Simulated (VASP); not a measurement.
VASP 6.6.1 run: MoS2

INCAR

```
ISMEAR = -1
NELM = 68
LREAL = .FALSE.
NBANDS = 20
SIGMA = 0.02
IBRION = -1
NELECT = 25
LASPH = .TRUE.
LCHARG = .FALSE.
ISIF = 2
ENCUT = 520
PREC = Accurate
LWAVE = .FALSE.
NSW = 0
METAGGA = MBJ
EDIFF = 1E-7
```

KPOINTS

```
KPOINTS created by Atomic Simulation Environment
0
Gamma
12 12 4
0 0 0
```

POSCAR

```
Mo S
 1.0000000000000000
     3.1709589631696486    0.0000000000000000    0.0000000000000000
    -1.5854794815848243    2.7461310164628805    0.0000000000000000
     0.0000000000000000    0.0000000000000000    6.8100136477380895
 Mo  S
   1   2
Cartesian
  0.0000000000000000 -0.0000000000000001  0.0000000000000000
  0.0000000000000001  1.8307540109752536  1.5562807339152809
  0.0000000000000001  1.8307540109752536  5.2537329138228088
```

The recommended PBE PAW datasets give the neutral cell 26 valence electrons.

Command

```
mpirun -np 1 vasp_std
```

Problem. How does this run end, and what does it give?

Solution. It didn't converge.

OSZICAR

```
N       E                     dE             d eps       ncg     rms          rms(c)
DAV:   1     0.439597080684E+03    0.43960E+03   -0.12456E+04  2320   0.114E+03
DAV:   2     0.252117845946E+03   -0.18748E+03   -0.18329E+03  2820   0.301E+02
DAV:   3     0.245591632344E+03   -0.65262E+01   -0.64404E+01  2824   0.520E+01
DAV:   4     0.245520307154E+03   -0.71325E-01   -0.71250E-01  2740   0.578E+00
DAV:   5     0.245519255634E+03   -0.10515E-02   -0.10515E-02  2816   0.683E-01    0.292E+01
DAV:   6     0.243737137993E+03   -0.17821E+01   -0.17876E+01  2280   0.316E+01    0.152E+01
DAV:   7     0.239834335005E+03   -0.39028E+01   -0.52445E+01  3520   0.667E+01    0.960E+01
DAV:   8     0.240979303177E+03    0.11450E+01   -0.94959E+00  2976   0.195E+01    0.948E+01
DAV:   9     0.241525864793E+03    0.54656E+00   -0.79686E+00  2472   0.182E+01    0.775E+01
DAV:  10     0.238997478054E+03   -0.25284E+01   -0.11710E+01  2856   0.151E+01    0.782E+01
...
DAV:  60     0.245878055772E+03    0.35514E-01   -0.58162E-02  2316   0.112E+00    0.464E+00
DAV:  61     0.245760328519E+03   -0.11773E+00   -0.51926E-02  2504   0.940E-01    0.422E+00
DAV:  62     0.245795322438E+03    0.34994E-01   -0.38955E-02  2400   0.938E-01    0.498E+00
DAV:  63     0.245744864984E+03   -0.50457E-01   -0.23567E-02  2380   0.671E-01    0.481E+00
DAV:  64     0.245768902102E+03    0.24037E-01   -0.14814E-02  2348   0.523E-01    0.488E+00
DAV:  65     0.245708503099E+03   -0.60399E-01   -0.10819E-02  2436   0.440E-01    0.447E+00
DAV:  66     0.245706283133E+03   -0.22200E-02   -0.86192E-03  2368   0.419E-01    0.437E+00
DAV:  67     0.245629233857E+03   -0.77049E-01   -0.65779E-03  2560   0.409E-01    0.379E+00
DAV:  68     0.245584131489E+03   -0.45102E-01   -0.76571E-03  2724   0.456E-01
   1 F= 0.24558413E+03 E0= 0.24558649E+03  d E =-.471168E-02
```

Standard output (part)

```
POSCAR found type information on POSCAR MoS
 POSCAR found :  2 types and       3 ions
 LDA part: xc-table for (None), standard interpolation
 POSCAR, INCAR and KPOINTS ok, starting setup
 WAVECAR not read
 entering main loop
 the old and the new charge density differ
    0.292E+01
|     The electronic self-consistency was not achieved in the given           |
|     number of steps (NELM). The forces and other quantities evaluated       |
|     might not be reliable so examine the results carefully. If you find     |
|     spurious results, we suggest increasing NELM, if you were close to      |
|     convergence or switching to a different ALGO or adjusting the           |
|     density mixing parameters otherwise.                                    |
```

The cell is charged and sits in a uniform background.

Cost: the VASP run behind this (3 atoms in its input) lasted 4.3 min of wall time on one MPI rank of Intel Xeon Platinum 8488C. The host was shared, so the time is rough.
